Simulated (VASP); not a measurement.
Here is a VASP 6.6.1 calculation.

INCAR

```
SYSTEM = Li5Mg
  PREC = Accurate
  ENCUT = 520
  EDIFF = 1E-7
  ISMEAR = -1
  SIGMA = 0.1
  LREAL = .False.
  LASPH = .True.
  NELM = 100
  ALGO = Normal
  ISIF = 2
  LWAVE = .False.
  LCHARG = .False.
  GGA = PS
  NBANDS = 18
```

The input KPOINTS:

```
Automatic mesh
0
Gamma
  5 5 4
  0 0 0
```

POSCAR

```
Li5Mg
1.0
    5.2742875015     -0.0000028868      0.0000000000
   -2.6371412507      4.5676684066      0.0000000000
    0.0000000000      0.0000000000      5.0532000000
Li Mg
5 1
Direct
    0.3302358797     -0.0000000463      0.0000000000
    0.6666666849      0.3333333616      0.5000000000
    0.6697640882      0.6697640882      0.0000000000
    0.3333333616      0.6666666849      0.5000000000
   -0.0000000463      0.3302358797      0.0000000000
    0.0000000319      0.0000000319      0.5000000000
```

Potentials or basis: VASP PAW PBE potentials, release 64 (Li_sv, Mg).

Launch:

```console
$ cat potpaw_PBE.64/Li_sv/POTCAR potpaw_PBE.64/Mg/POTCAR > POTCAR
$ mpirun -np 1 vasp_std > vasp.out
```

**Question.** Predict the band gap on the k mesh.

**Answer.** Zero (an odd number of electrons rules out a gap without spin polarisation).

**Question.** Predict the largest force.

**Answer.** 0.006 eV/Å.

Forces in eV/Å, atoms in the order of the input:
```
Li   0.006  0.000  0.000
Li   0.000  0.000  0.000
Li  -0.003 -0.005  0.000
Li   0.000  0.000  0.000
Li  -0.003  0.005  0.000
Mg   0.000  0.000  0.000
```

Caveat: the PAW data sets were made with another functional, which shifts forces and pressure a little.

Time and hardware: the PBEsol single point behind this (6 atoms in its input) took 55 s of wall time on one MPI rank of Intel Xeon 8259CL. The host was shared, so the time is rough.
